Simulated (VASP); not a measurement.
# Os4C in VASP: a series of runs

The runs below take Os4C through single point, with PBEsol.

Program: VASP 6.6.1. These are calculated values, not measurements. Logs are shortened: lines on timing, memory, paths and dates and some standing lists are left out, and cuts for length are marked.

**1. The cell of the first run**

The cell holds a slab with vacuum, 5 atoms: a = 2.701 Å, b = 2.701 Å, c = 24.730 Å, α = 90.00°, β = 90.00°, γ = 90.00°.

**2. Single point, PBEsol**

File INCAR:

```
PREC = Accurate
ENCUT = 520
EDIFF = 1E-6
ISMEAR = 0
SIGMA = 0.1
LREAL = False
LASPH = True
NELM = 100
ALGO = Normal
ISIF = 2
LWAVE = False
LCHARG = False
LDIPOL = True
IDIPOL = 3
DIPOL = 0.5 0.5 0.497
GGA = PS
NBANDS = 26
```

File KPOINTS:

```
regular mesh
0
Gamma
  11 11 1
```

File POSCAR:

```
Os4C
1.0
    2.7013757168      0.0000000000      0.0000000000
    0.0000000000      2.7013757168      0.0000000000
    0.0000000000      0.0000000000     24.7304832636
Os C
4 1
Direct
    0.5000000000      0.5000000000      0.3437053740
    0.0000000000      0.0000000000      0.4209445071
    0.5000000000      0.5000000000      0.4989585453
    0.0000000000      0.0000000000      0.5746618659
    0.0000000000      0.0000000000      0.6467018851
```

Potentials or basis: VASP PAW PBE potentials, release 64 (Os, C).

The run is started by

```bash
$ cat potpaw_PBE.64/Os/POTCAR potpaw_PBE.64/C/POTCAR > POTCAR
$ mpirun -np 1 vasp_std > vasp.out
```

OUTCAR:

```text
PREC = Accurate
   ENCUT = 520
   EDIFF = 1E-6
   ISMEAR = 0
   LREAL = False
   LASPH = True
   NELM = 100
   ISIF = 2
   GGA = PS

 ion  position               nearest neighbor table
   1  0.500  0.500  0.344-   2 2.70   2 2.70   2 2.70   2 2.70
   2  0.000  0.000  0.421-   1 2.70   1 2.70   1 2.70   1 2.70   3 2.71   3 2.71   3 2.71   3 2.71

   3  0.500  0.500  0.499-   4 2.67   4 2.67   4 2.67   4 2.67   2 2.71   2 2.71   2 2.71   2 2.71

   4  0.000  0.000  0.575-   5 1.78   3 2.67   3 2.67   3 2.67   3 2.67
   5  0.000  0.000  0.647-   4 1.78

  LATTYP: Found a simple tetragonal cell.
 ALAT       =     2.7013757168
 C/A-ratio  =     9.1547736621

  Lattice vectors:

 A1 = (   2.7013757168,   0.0000000000,   0.0000000000)
 A2 = (   0.0000000000,   2.7013757168,   0.0000000000)
 A3 = (   0.0000000000,   0.0000000000,  24.7304832636)

Analysis of symmetry for initial positions (statically):
=====================================================================
 Subroutine PRICEL returns:
 Original cell was already a primitive cell.

 Routine SETGRP: Setting up the symmetry group for a
 simple tetragonal supercell.

 Subroutine GETGRP returns: Found  8 space group operations
 (whereof  8 operations were pure point group operations)
 out of a pool of 16 trial point group operations.

The static configuration has the point symmetry C_4v.

Analysis of symmetry for dynamics (positions and initial velocities):
=====================================================================
 Subroutine PRICEL returns:
 Original cell was already a primitive cell.

 Routine SETGRP: Setting up the symmetry group for a
 simple tetragonal supercell.

 Subroutine GETGRP returns: Found  8 space group operations
 (whereof  8 operations were pure point group operations)
 out of a pool of 16 trial point group operations.

The dynamic configuration has the point symmetry C_4v.

 Subroutine INISYM returns: Found  8 space group operations
 (whereof  8 operations are pure point group operations),
 and found     1 'primitive' translations

----------------------------------------------------------------------------------------

                                     Primitive cell

  volume of cell :     180.4690

  direct lattice vectors                    reciprocal lattice vectors
     2.701375717  0.000000000  0.000000000     0.370181754  0.000000000  0.000000000
     0.000000000  2.701375717  0.000000000     0.000000000  0.370181754  0.000000000
     0.000000000  0.000000000 24.730483264     0.000000000  0.000000000  0.040435926

  length of vectors
     2.701375717  2.701375717 24.730483264     0.370181754  0.370181754  0.040435926

  position of ions in fractional coordinates (direct lattice)
     0.500000000  0.500000000  0.343705374
     0.000000000  0.000000000  0.420944507
     0.500000000  0.500000000  0.498958545
     0.000000000  0.000000000  0.574661866
     0.000000000  0.000000000  0.646701885

  ion indices of the primitive-cell ions
   primitive index   ion index
                 1           1
                 2           2
                 3           3
                 4           4
                 5           5

----------------------------------------------------------------------------------------

 KPOINTS: regular mesh

Automatic generation of k-mesh.
 Grid dimensions read from file:
 generate k-points for:   11   11    1

 Generating k-lattice:

  Cartesian coordinates                     Fractional coordinates (reciprocal lattice)
     0.033652887  0.000000000  0.000000000     0.090909091  0.000000000  0.000000000
     0.000000000  0.033652887  0.000000000     0.000000000  0.090909091  0.000000000
     0.000000000  0.000000000  0.040435926     0.000000000  0.000000000  1.000000000

  Length of vectors
     0.033652887  0.033652887  0.040435926

  Shift w.r.t. Gamma in fractional coordinates (k-lattice)
     0.000000000  0.000000000  0.000000000

 Subroutine IBZKPT returns following result:
 ===========================================

 Found     21 irreducible k-points:

 Following reciprocal coordinates:
            Coordinates               Weight
  0.000000  0.000000  0.000000      1.000000
  0.090909  0.000000  0.000000      4.000000
  0.181818  0.000000  0.000000      4.000000
  0.272727  0.000000  0.000000      4.000000
  0.363636  0.000000  0.000000      4.000000
  0.454545  0.000000  0.000000      4.000000
[... 13 lines left out ...]
  0.454545  0.363636  0.000000      8.000000
  0.454545  0.454545  0.000000      4.000000
   k-points           NKPTS =     21   k-points in BZ     NKDIM =     21   number of bands    NBANDS=     26
   number of dos      NEDOS =    301   number of ions     NIONS =      5
   total plane-waves  NPLWV =  76800
   dimension x,y,z NGX =    20 NGY =   20 NGZ =  192
   dimension x,y,z NGXF=    40 NGYF=   40 NGZF=  384
   ions per type =               4   1
   NGX,Y,Z   is equivalent  to a cutoff of  12.31, 12.31, 12.91 a.u.
   NGXF,Y,Z  is equivalent  to a cutoff of  24.62, 24.62, 25.81 a.u.
 SYSTEM =  unknown system
   PREC   = accura    normal or accurate (medium, high low for compatibility)
   ISTART =      0    job   : 0-new  1-cont  2-samecut
   ICHARG =      2    charge: 1-file 2-atom 10-const
   ISPIN  =      1    spin polarized calculation?
   LNONCOLLINEAR =      F non collinear calculations
   LSORBIT =      F    spin-orbit coupling
   LASPH  =      T    aspherical Exc in radial PAW
   ENCUT  =  520.0 eV  38.22 Ry    6.18 a.u.   5.02  5.02 45.98*2*pi/ulx,y,z
   NELM   =    100;   NELMIN=  2; NELMDL= -5     # of ELM steps
   EDIFF  = 0.1E-05   stopping-criterion for ELM
   LREAL  =      F    real-space projection
   EDIFFG = 0.1E-04   stopping-criterion for IOM
   NSW    =      0    number of steps for IOM
   IBRION =     -1    ionic relax: 0-MD 1-quasi-New 2-CG
   NFREE  =      0    steps in history (QN), initial steepest desc. (CG)
   ISIF   =      2    stress and relaxation
   ISYM   =      2    0-nonsym 1-usesym 2-fastsym
   POTIM  = 0.5000    time-step for ionic-motion
   TEBEG  =    0.0;   TEEND  =   0.0 temperature during run
   PSTRESS=    0.0 pullay stress
   NELECT =      36.0000    total number of electrons
   NUPDOWN=      -1.0000    fix difference up-down
   EMIN   =  10.00;   EMAX   =-10.00  energy-range for DOS
   EFERMI =   0.00;   METHOD = LEGACY
   ISMEAR =     0;   SIGMA  =   0.10  broadening in eV -4-tet -1-fermi 0-gaus
   EFERMI_NEDOS =   21; number of points for ismear=-14 and -15
   IALGO  =     38    algorithm
   IMIX   =      4    mixing-type and parameters
     AMIX     =   0.40;   BMIX     =  1.00
     AMIX_MAG =   1.60;   BMIX_MAG =  1.00
  volume/ion in A,a.u.               =      36.09       243.57
  Fermi-wavevector in a.u.,A,eV,Ry     =   0.956551  1.807619 12.449193  0.914990
  Thomas-Fermi vector in A             =   2.085489
   LORBIT       =      0    0 simple, 1 ext, 2 COOP (PROOUT), +10 PAW based schemes
   GGA     = PS    functional components
   LHFCALC =     F    Hartree Fock is set to
   AEXX    =    0.0000 exact exchange contribution
   IVDW    =     0    specifies the selected vdW correction
   LEPSILON=     F    determine dielectric tensor
   LRPA    =     F    only Hartree local field effects (RPA)
 non-spin polarized calculation
 Gauss-broadening in eV      SIGMA  =   0.10
  energy-cutoff  :      520.00
  volume of cell :      180.47
 maximum number of plane-waves:      4905
   NGX = 11   NGY = 11   NGZ = 91

 dipolmoment           0.000000      0.000000     -0.174644 electrons x Angstroem

 number of electron      35.9999995 magnetization

 dipolmoment           0.000000      0.000000      0.072980 electrons x Angstroem

 Free energy of the ion-electron system (eV)
  ---------------------------------------------------
  ext. energy  EPLUGINS =         0.00000000
  ---------------------------------------------------
  free energy    TOTEN  =       -51.55298066 eV

  energy without entropy =      -51.52457114  energy(sigma->0) =      -51.53877590

 E-fermi :  -0.9070     XC(G=0):  -5.7937

 val. band max:       -0.9109728896   @ k =   0.4545   0.1818   0.0000
 cond. band min:      -0.9059759058   @ k =   0.2727   0.0909   0.0000
 fundamental gap:      0.0049969838
 Fermi energy:        -0.9069835899

 k-point     1 :       0.0000    0.0000    0.0000
  band No.  band energies     occupation
      1     -12.4637      2.00000
      2     -10.8352      2.00000
      3      -8.9623      2.00000
      4      -8.3244      2.00000
      5      -7.7449      2.00000
      6      -7.6191      2.00000
[... 18 lines left out ...]
     25       1.0622      0.00000
     26       1.3315      0.00000

 k-point     2 :       0.0909    0.0000    0.0000
  band No.  band energies     occupation
      1     -12.3303      2.00000
      2     -10.6285      2.00000
      3      -8.7758      2.00000
      4      -8.1268      2.00000
      5      -7.5431      2.00000
      6      -7.4317      2.00000
[... 18 lines left out ...]
     25       1.4168      0.00000
     26       2.2625      0.00000

 k-point     3 :       0.1818    0.0000    0.0000
  band No.  band energies     occupation
      1     -11.9761      2.00000
      2     -10.0542      2.00000
      3      -8.3733      2.00000
      4      -7.6885      2.00000
      5      -7.1965      2.00000
      6      -6.8074      2.00000
[... 485 lines left out ...]
 k-point    20 :       0.4545    0.3636    0.0000
  band No.  band energies     occupation
      1      -9.8314      2.00000
      2      -7.7173      2.00000
      3      -7.4154      2.00000
      4      -7.2605      2.00000
      5      -7.2288      2.00000
      6      -6.3912      2.00000
[... 18 lines left out ...]
     25       4.0780      0.00000
     26       5.2681      0.00000

 k-point    21 :       0.4545    0.4545    0.0000
  band No.  band energies     occupation
      1      -9.6837      2.00000
      2      -8.0063      2.00000
      3      -7.5911      2.00000
      4      -7.4489      2.00000
      5      -7.4464      2.00000
      6      -6.7203      2.00000
[... 18 lines left out ...]
     25       4.5754      0.00000
     26       4.9278      0.00000

------------------------ aborting loop because EDIFF is reached ----------------------------------------

 vacuum level on the upper side and lower side of the slab       (xc-potential included)         0.645        -1.126

  FORCE on cell =-STRESS in cart. coord.  units (eV):
  Direction    XX          YY          ZZ          XY          YZ          ZX
  --------------------------------------------------------------------------------------
  -------------------------------------------------------------------------------------
  Total       -1.5369262     -1.5369262     -1.4204481      0.0000000     -0.0000000      0.0000000
  in kB      -13.6446059    -13.6446059    -12.6105305      0.0000000     -0.0000000      0.0000000
  external PRESSURE =     -13.2999141 kB  Pullay stress =       0.0000000 kB

 VOLUME and BASIS-vectors are now :
 -----------------------------------------------------------------------------
  energy-cutoff  :      520.00
  volume of cell :      180.47
      direct lattice vectors                 reciprocal lattice vectors
     2.701375717  0.000000000  0.000000000     0.370181754  0.000000000  0.000000000
     0.000000000  2.701375717  0.000000000     0.000000000  0.370181754  0.000000000
     0.000000000  0.000000000 24.730483264     0.000000000  0.000000000  0.040435926

 POSITION                                       TOTAL-FORCE (eV/Angst)
 -----------------------------------------------------------------------------------
      1.35069      1.35069      8.50000         0.000000      0.000000      1.270892
      0.00000      0.00000     10.41016         0.000000     -0.000000     -1.309747
      1.35069      1.35069     12.33949        -0.000000     -0.000000     -0.023680
      0.00000      0.00000     14.21167         0.000000     -0.000000     -0.422982
      0.00000      0.00000     15.99325         0.000000     -0.000000      0.485516
 -----------------------------------------------------------------------------------
    total drift:                                0.000000     -0.000000     -0.000049

  FREE ENERGIE OF THE ION-ELECTRON SYSTEM (eV)
  ---------------------------------------------------
  free  energy   TOTEN  =       -51.5529806556 eV

  energy  without entropy=      -51.5245711354  energy(sigma->0) =      -51.53877590

 vacuum level on the upper side and lower side of the slab         6.059         4.255
```

It took 3.3 min on 1 thread of Intel Xeon Platinum 8375C at 2.90GHz (Ice Lake), shared host; peak memory 0.31 GiB.

What came out:

```
Free energy            : -51.5530 eV
Largest force          : 1.310 eV/Å
Band gap on the k mesh : zero (bands 18 and 19 overlap by 2.21 eV)
```

Forces in eV/Å, atoms in the order of the input:
```
Os   0.000  0.000  1.271
Os   0.000  0.000 -1.310
Os   0.000  0.000 -0.024
Os   0.000  0.000 -0.423
C    0.000  0.000  0.486
```

Levels at points of the mesh, in eV from the Fermi level:
| k point | band 15 | band 16 | band 17 | band 18 | band 19 | band 20 | band 21 | band 22 |
| --- | --- | --- | --- | --- | --- | --- | --- | --- |
| (0.00, 0.00, 0.00) | -1.67 | -0.84 | 0.10 | 0.10 | 0.13 | 0.20 | 0.89 | 1.79 |

Caveat: the PAW data sets were made with another functional, which shifts forces and pressure a little; spin-orbit coupling is left out, which moves the levels of the heavy elements.

**3. Single point, PBEsol**

File INCAR:

```
PREC     = Accurate       # precision mode
ENCUT    = 520            # plane-wave cutoff, eV
EDIFF    = 1E-6           # SCF threshold, eV
ISMEAR   = 0              # smearing method
SIGMA    = 0.1            # smearing width, eV
LREAL    = F              # projectors in reciprocal space
LASPH    = T              # aspherical terms in the spheres
NELM     = 80             # most SCF steps
ALGO     = Normal         # electronic algorithm
ISIF     = 2              # what is computed and relaxed
LWAVE    = F              # write WAVECAR
LCHARG   = T              # write CHGCAR
LDIPOL   = T            
IDIPOL   = 3            
DIPOL    = 0.5 0.5 0.490
GGA      = PS             # functional
LELF     = T              # ELF
LVHAR    = T            
LVACPOTAV= T            
NBANDS   = 26             # bands
```

File KPOINTS:

```
Automatic mesh
0
Gamma
  11 11 1
```

File POSCAR:

```
Os4C
1.0
    2.7013757168      0.0000000000      0.0000000000
    0.0000000000      2.7013757168      0.0000000000
    0.0000000000      0.0000000000     24.7304832636
Os C
4 1
Direct
    0.5000000000      0.5000000000      0.3437053740
    0.0000000000      0.0000000000      0.4209445071
    0.5000000000      0.5000000000      0.4962556676
    0.0000000000      0.0000000000      0.5799526361
    0.5000000000      0.5000000000      0.6089129564
```

Potentials or basis: VASP PAW PBE potentials, release 64 (Os, C).

The run is started by

```bash
$ cat potpaw_PBE.64/Os/POTCAR potpaw_PBE.64/C/POTCAR > POTCAR
$ mpirun -np 1 vasp_std > vasp.out
```

It took 4.3 min on 1 thread of Intel Xeon Platinum 8375C at 2.90GHz (Ice Lake), shared host; peak memory 0.31 GiB.

It converged, with:

```yaml
Free_energy: -53.5540 eV
Largest_force: 0.873 eV/Å
Band_gap_on_the_k_mesh: zero (bands 18 and 19 overlap by 1.93 eV)
```

Forces in eV/Å, atoms in the order of the input:
```
Os   0.000  0.000  0.845
Os   0.000  0.000 -0.873
Os   0.000  0.000 -0.047
Os   0.000  0.000 -0.132
C    0.000  0.000  0.208
```

Levels at points of the mesh, in eV from the Fermi level:
| k point | band 16 | band 17 | band 18 | band 19 | band 20 | band 21 | band 22 | band 23 |
| --- | --- | --- | --- | --- | --- | --- | --- | --- |
| (0.00, 0.00, 0.00) | -0.67 | -0.65 | -0.45 | -0.45 | 0.28 | 1.08 | 1.45 | 1.68 |

Caveat: the PAW data sets were made with another functional, which shifts forces and pressure a little; spin-orbit coupling is left out, which moves the levels of the heavy elements.
